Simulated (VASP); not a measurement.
# Ba3PbO (P4/mmm) in VASP: single point with r2SCAN

Aim: the single point of Ba3PbO with r2SCAN.

All numbers are computed with VASP 6.6.1; they aren't measurements. Logs are shortened: lines on timing, memory, paths and dates and some standing lists are left out, and cuts for length are marked.

## (1) The cell of the first run

The structure is tetragonal, space group P4/mmm (No. 123). Conventional cell: a = 5.131 Å, b = 5.131 Å, c = 5.459 Å, α = 90.00°, β = 90.00°, γ = 90.00°. Ba (site symmetry mmm) has 2 O at 2.57 Å within 3.4 Å. Ba (site symmetry 4/mmm) has 2 O at 2.73 Å and 4 Pb at 3.63 Å and 8 Ba at 3.75 Å within 3.8 Å. Within 4.8 Å of Pb (site symmetry 4/mmm) lie 12 Ba at 3.63 to 3.75 Å and 8 O at 4.54 Å. Within 3.4 Å of O (site symmetry 4/mmm) lie 6 Ba at 2.57 to 2.73 Å.

## (2) Single point, r2SCAN (strain -0.0600 x Voigt [1, 1, 0, 0, 0, 0])

The input, POSCAR:

```
Ba3PbO
1.0
    5.1314600000      0.0000000000      0.0000000000
    0.0000000000      5.1314600000      0.0000000000
    0.0000000000      0.0000000000      5.4590000000
Ba Pb O
3 1 1
Direct
    0.0000000000      0.5000000000      0.5000000000
    0.5000000000      0.0000000000      0.5000000000
    0.5000000000      0.5000000000      0.0000000000
    0.0000000000      0.0000000000      0.0000000000
    0.5000000000      0.5000000000      0.5000000000
```

The input, INCAR.step1:

```
SYSTEM = Ba3PbO
PREC = Accurate ; ENCUT = 520
ISMEAR = 0 ; SIGMA = 0.15
LREAL = .False. ; LASPH = .True.
NELM = 80 ; NBANDS = 33
GGA = PE ; ALGO = Normal
EDIFF = 1E-4 ; LWAVE = .True.
LCHARG = .False.
```

The input, INCAR.step2:

```
SYSTEM = Ba3PbO
PREC = Accurate ; ENCUT = 520
EDIFF = 1E-6 ; ISMEAR = 0
SIGMA = 0.15 ; LREAL = .False.
LASPH = .True. ; NELM = 80
ALGO = Normal ; ISIF = 2
LWAVE = .False. ; LCHARG = .False.
METAGGA = R2SCAN ; LMIXTAU = .True.
NBANDS = 33 ; ISTART = 1
```

The input, KPOINTS:

```
Automatic mesh
0
Gamma
  10 10 10
  0 0 0
```

Potentials or basis: VASP PAW PBE potentials, release 64 (Ba_sv, Pb_d, O).

On the command line:

```
$ cat potpaw_PBE.64/Ba_sv/POTCAR potpaw_PBE.64/Pb_d/POTCAR potpaw_PBE.64/O/POTCAR > POTCAR
$ cp INCAR.step1 INCAR
$ mpirun -np 1 vasp_std > vasp.out
$ cp INCAR.step2 INCAR
$ mpirun -np 1 vasp_std > vasp.out
```

OUTCAR:

```text
SYSTEM = Ba3PbO
   PREC = Accurate
   ENCUT = 520
   EDIFF = 1E-6
   ISMEAR = 0
   LREAL = .False.
   LASPH = .True.
   NELM = 80
   ISIF = 2
   METAGGA = R2SCAN
   ISTART = 1

 ion  position               nearest neighbor table
   1  0.000  0.500  0.500-   5 2.57   5 2.57   2 3.63   2 3.63   2 3.63   2 3.63   4 3.75   4 3.75
                             4 3.75   3 3.75   3 3.75   3 3.75   3 3.75   4 3.75
   2  0.500  0.000  0.500-   5 2.57   5 2.57   1 3.63   1 3.63   1 3.63   1 3.63   4 3.75   3 3.75
                             3 3.75   3 3.75   3 3.75   4 3.75   4 3.75   4 3.75
   3  0.500  0.500  0.000-   5 2.73   5 2.73   4 3.63   4 3.63   4 3.63   4 3.63   1 3.75   2 3.75
                             2 3.75   2 3.75   1 3.75   1 3.75   1 3.75   2 3.75
   4  0.000  0.000  0.000-   3 3.63   3 3.63   3 3.63   3 3.63   2 3.75   1 3.75   2 3.75   1 3.75
                             2 3.75   1 3.75   2 3.75   1 3.75
   5  0.500  0.500  0.500-   1 2.57   2 2.57   2 2.57   1 2.57   3 2.73   3 2.73

  LATTYP: Found a simple tetragonal cell.
 ALAT       =     5.1314600000
 C/A-ratio  =     1.0638297872

  Lattice vectors:

 A1 = (   5.1314600000,   0.0000000000,   0.0000000000)
 A2 = (   0.0000000000,   5.1314600000,   0.0000000000)
 A3 = (   0.0000000000,   0.0000000000,   5.4590000000)

Analysis of symmetry for initial positions (statically):
=====================================================================
 Subroutine PRICEL returns:
 Original cell was already a primitive cell.

 Routine SETGRP: Setting up the symmetry group for a
 simple tetragonal supercell.

 Subroutine GETGRP returns: Found 16 space group operations
 (whereof 16 operations were pure point group operations)
 out of a pool of 16 trial point group operations.

The static configuration has the point symmetry D_4h.

Analysis of symmetry for dynamics (positions and initial velocities):
=====================================================================
 Subroutine PRICEL returns:
 Original cell was already a primitive cell.

 Routine SETGRP: Setting up the symmetry group for a
 simple tetragonal supercell.

 Subroutine GETGRP returns: Found 16 space group operations
 (whereof 16 operations were pure point group operations)
 out of a pool of 16 trial point group operations.

The dynamic configuration has the point symmetry D_4h.

 Subroutine INISYM returns: Found 16 space group operations
 (whereof 16 operations are pure point group operations),
 and found     1 'primitive' translations

----------------------------------------------------------------------------------------

                                     Primitive cell

  volume of cell :     143.7457

  direct lattice vectors                    reciprocal lattice vectors
     5.131460000  0.000000000  0.000000000     0.194876312  0.000000000  0.000000000
     0.000000000  5.131460000  0.000000000     0.000000000  0.194876312  0.000000000
     0.000000000  0.000000000  5.459000000     0.000000000  0.000000000  0.183183733

  length of vectors
     5.131460000  5.131460000  5.459000000     0.194876312  0.194876312  0.183183733

  position of ions in fractional coordinates (direct lattice)
     0.000000000  0.500000000  0.500000000
     0.500000000  0.000000000  0.500000000
     0.500000000  0.500000000  0.000000000
     0.000000000  0.000000000  0.000000000
     0.500000000  0.500000000  0.500000000

  ion indices of the primitive-cell ions
   primitive index   ion index
                 1           1
                 2           2
                 3           3
                 4           4
                 5           5

----------------------------------------------------------------------------------------

 KPOINTS: Automatic mesh

Automatic generation of k-mesh.
 Grid dimensions read from file:
 generate k-points for:   10   10   10

 Generating k-lattice:

  Cartesian coordinates                     Fractional coordinates (reciprocal lattice)
     0.019487631  0.000000000  0.000000000     0.100000000  0.000000000  0.000000000
     0.000000000  0.019487631  0.000000000     0.000000000  0.100000000  0.000000000
     0.000000000  0.000000000  0.018318373     0.000000000  0.000000000  0.100000000

  Length of vectors
     0.019487631  0.019487631  0.018318373

  Shift w.r.t. Gamma in fractional coordinates (k-lattice)
     0.000000000  0.000000000  0.000000000

 Subroutine IBZKPT returns following result:
 ===========================================

 Found    126 irreducible k-points:

 Following reciprocal coordinates:
            Coordinates               Weight
  0.000000  0.000000  0.000000      1.000000
  0.100000  0.000000  0.000000      4.000000
  0.200000  0.000000  0.000000      4.000000
  0.300000  0.000000  0.000000      4.000000
  0.400000  0.000000  0.000000      4.000000
  0.500000  0.000000  0.000000      2.000000
[... 16 lines left out ...]
  0.100000  0.000000  0.100000      8.000000
  0.200000  0.000000  0.100000      8.000000
 [... further k-points ...]
   k-points           NKPTS =    126   k-points in BZ     NKDIM =    126   number of bands    NBANDS=     33
   number of dos      NEDOS =    301   number of ions     NIONS =      5
   total plane-waves  NPLWV =  67200
   dimension x,y,z NGX =    40 NGY =   40 NGZ =   42
   dimension x,y,z NGXF=    80 NGYF=   80 NGZF=   84
   ions per type =               3   1   1
   NGX,Y,Z   is equivalent  to a cutoff of  12.96, 12.96, 12.79 a.u.
   NGXF,Y,Z  is equivalent  to a cutoff of  25.92, 25.92, 25.58 a.u.
 SYSTEM =  Ba3PbO
   PREC   = accura    normal or accurate (medium, high low for compatibility)
   ISTART =      1    job   : 0-new  1-cont  2-samecut
   ICHARG =      0    charge: 1-file 2-atom 10-const
   ISPIN  =      1    spin polarized calculation?
   LNONCOLLINEAR =      F non collinear calculations
   LSORBIT =      F    spin-orbit coupling
   LASPH  =      T    aspherical Exc in radial PAW
   ENCUT  =  520.0 eV  38.22 Ry    6.18 a.u.   9.54  9.54 10.15*2*pi/ulx,y,z
   NELM   =     80;   NELMIN=  2; NELMDL=  0     # of ELM steps
   EDIFF  = 0.1E-05   stopping-criterion for ELM
   LREAL  =      F    real-space projection
   EDIFFG = 0.1E-04   stopping-criterion for IOM
   NSW    =      0    number of steps for IOM
   IBRION =     -1    ionic relax: 0-MD 1-quasi-New 2-CG
   NFREE  =      0    steps in history (QN), initial steepest desc. (CG)
   ISIF   =      2    stress and relaxation
   ISYM   =      2    0-nonsym 1-usesym 2-fastsym
   POTIM  = 0.5000    time-step for ionic-motion
   TEBEG  =    0.0;   TEEND  =   0.0 temperature during run
   PSTRESS=    0.0 pullay stress
   NELECT =      50.0000    total number of electrons
   NUPDOWN=      -1.0000    fix difference up-down
   EMIN   =  10.00;   EMAX   =-10.00  energy-range for DOS
   EFERMI =   0.00;   METHOD = LEGACY
   ISMEAR =     0;   SIGMA  =   0.15  broadening in eV -4-tet -1-fermi 0-gaus
   EFERMI_NEDOS =   21; number of points for ismear=-14 and -15
   IALGO  =     38    algorithm
   IMIX   =      4    mixing-type and parameters
     AMIX     =   0.40;   BMIX     =  1.00
     AMIX_MAG =   1.60;   BMIX_MAG =  1.00
  volume/ion in A,a.u.               =      28.75       194.01
  Fermi-wavevector in a.u.,A,eV,Ry     =   1.151330  2.175698 18.035350  1.325561
  Thomas-Fermi vector in A             =   2.287988
   LORBIT       =      0    0 simple, 1 ext, 2 COOP (PROOUT), +10 PAW based schemes
   METAGGA = R2SCAN    functional components
   LHFCALC =     F    Hartree Fock is set to
   AEXX    =    0.0000 exact exchange contribution
   IVDW    =     0    specifies the selected vdW correction
   LEPSILON=     F    determine dielectric tensor
   LRPA    =     F    only Hartree local field effects (RPA)
 non-spin polarized calculation
 Gauss-broadening in eV      SIGMA  =   0.15
  energy-cutoff  :      520.00
  volume of cell :      143.75
 maximum number of plane-waves:      3948
 NGX is ok and might be reduce to    40
   NGX = 19   NGY = 19   NGZ = 21

 number of electron      50.0000008 magnetization

 Free energy of the ion-electron system (eV)
  ---------------------------------------------------
  ext. energy  EPLUGINS =         0.00000000
  ---------------------------------------------------
  free energy    TOTEN  =      -148.68296206 eV

  energy without entropy =     -148.67888216  energy(sigma->0) =     -148.68092211

 E-fermi :   4.7101     XC(G=0): -10.2162

 val. band max:        4.6972929187   @ k =   0.0000   0.0000   0.0000
 cond. band min:       4.7725992816   @ k =   0.1000   0.0000   0.0000
 fundamental gap:      0.0753063628
 Fermi energy:         4.7101080925

 k-point     1 :       0.0000    0.0000    0.0000
  band No.  band energies     occupation
      1     -24.7579      2.00000
      2     -24.3351      2.00000
      3     -24.2825      2.00000
      4     -14.6429      2.00000
      5     -11.5821      2.00000
      6     -11.5812      2.00000
[... 25 lines left out ...]
     32       8.6388      0.00000
     33       8.8382      0.00000

 k-point     2 :       0.1000    0.0000    0.0000
  band No.  band energies     occupation
      1     -24.7472      2.00000
      2     -24.3366      2.00000
      3     -24.2906      2.00000
      4     -14.6841      2.00000
      5     -11.5863      2.00000
      6     -11.5847      2.00000
[... 25 lines left out ...]
     32       8.6640      0.00000
     33       8.8809      0.00000

 k-point     3 :       0.2000    0.0000    0.0000
  band No.  band energies     occupation
      1     -24.7164      2.00000
      2     -24.3463      2.00000
      3     -24.3088      2.00000
      4     -14.7866      2.00000
      5     -11.5972      2.00000
      6     -11.5938      2.00000
[... 25 lines left out ...]
     32       8.3521      0.00000
     33       9.1849      0.00000

 k-point     4 :       0.3000    0.0000    0.0000
  band No.  band energies     occupation
      1     -24.6701      2.00000
      2     -24.3790      2.00000
      3     -24.3186      2.00000
      4     -14.9034      2.00000
      5     -11.6103      2.00000
      6     -11.6046      2.00000
[... 25 lines left out ...]
     32       8.7072      0.00000
     33       9.3344      0.00000

 k-point     5 :       0.4000    0.0000    0.0000
  band No.  band energies     occupation
      1     -24.6184      2.00000
      2     -24.4257      2.00000
      3     -24.3207      2.00000
      4     -14.9914      2.00000
      5     -11.6205      2.00000
      6     -11.6131      2.00000
[... 604 lines left out ...]
 k-point    22 :       0.0000    0.0000    0.1000
  band No.  band energies     occupation
      1     -24.7504      2.00000
      2     -24.3426      2.00000
      3     -24.2824      2.00000
      4     -14.6623      2.00000
      5     -11.5841      2.00000
      6     -11.5841      2.00000
[... 25 lines left out ...]
     32       8.5212      0.00000
     33       8.9678      0.00000

 k-point    23 :       0.1000    0.0000    0.1000
  band No.  band energies     occupation
      1     -24.7398      2.00000
      2     -24.3439      2.00000
      3     -24.2905      2.00000
      4     -14.7036      2.00000
      5     -11.5873      2.00000
      6     -11.5865      2.00000
[... 25 lines left out ...]
     32       8.7584      0.00000
     33       8.9061      0.00000

 k-point    24 :       0.2000    0.0000    0.1000
  band No.  band energies     occupation
      1     -24.7093      2.00000
      2     -24.3517      2.00000
      3     -24.3101      2.00000
      4     -14.8060      2.00000
      5     -11.5971      2.00000
      6     -11.5951      2.00000
[... 25 lines left out ...]
     32       8.4569      0.00000
     33       9.2784      0.00000

 [... further k-points ...]

------------------------ aborting loop because EDIFF is reached ----------------------------------------

  FORCE on cell =-STRESS in cart. coord.  units (eV):
  Direction    XX          YY          ZZ          XY          YZ          ZX
  --------------------------------------------------------------------------------------
  -------------------------------------------------------------------------------------
  Total        9.8036199      9.8036199      4.7063819      0.0000000     -0.0000000      0.0000000
  in kB      109.2702801    109.2702801     52.4569167      0.0000000     -0.0000000      0.0000000
  external PRESSURE =      90.3324923 kB  Pullay stress =       0.0000000 kB

 VOLUME and BASIS-vectors are now :
 -----------------------------------------------------------------------------
  energy-cutoff  :      520.00
  volume of cell :      143.75
      direct lattice vectors                 reciprocal lattice vectors
     5.131460000  0.000000000  0.000000000     0.194876312  0.000000000  0.000000000
     0.000000000  5.131460000  0.000000000     0.000000000  0.194876312  0.000000000
     0.000000000  0.000000000  5.459000000     0.000000000  0.000000000  0.183183733

 POSITION                                       TOTAL-FORCE (eV/Angst)
 -----------------------------------------------------------------------------------
      0.00000      2.56573      2.72950         0.000000      0.000000      0.000000
      2.56573      0.00000      2.72950         0.000000      0.000000      0.000000
      2.56573      2.56573      0.00000         0.000000      0.000000      0.000000
      0.00000      0.00000      0.00000         0.000000      0.000000      0.000000
      2.56573      2.56573      2.72950         0.000000      0.000000      0.000000
 -----------------------------------------------------------------------------------
    total drift:                                0.000000      0.000000     -0.000000

  FREE ENERGIE OF THE ION-ELECTRON SYSTEM (eV)
  ---------------------------------------------------
  free  energy   TOTEN  =      -148.6829620618 eV

  energy  without entropy=     -148.6788821557  energy(sigma->0) =     -148.68092211
```

Wall time 19 min (1 thread of Intel Xeon 6975P-C (Granite Rapids), shared host); peak memory 0.67 GiB.

What came out:

| Quantity | Value |
| --- | --- |
| Free energy | -148.6830 eV |
| Pressure | 9.0 GPa |
| Band gap on the k mesh | zero (bands 25 and 26 overlap by 0.11 eV) |

Caveat: the cell differs from its parent crystal (strain -0.0600 x Voigt [1, 1, 0, 0, 0, 0]); the stress differs along the axes, from 5 to 11 GPa; the PAW data sets were made with another functional, which shifts forces and pressure a little; spin-orbit coupling is left out, which moves the levels of the heavy elements.

The gap in the log of VASP goes by the Fermi energy; the results here count the filled bands.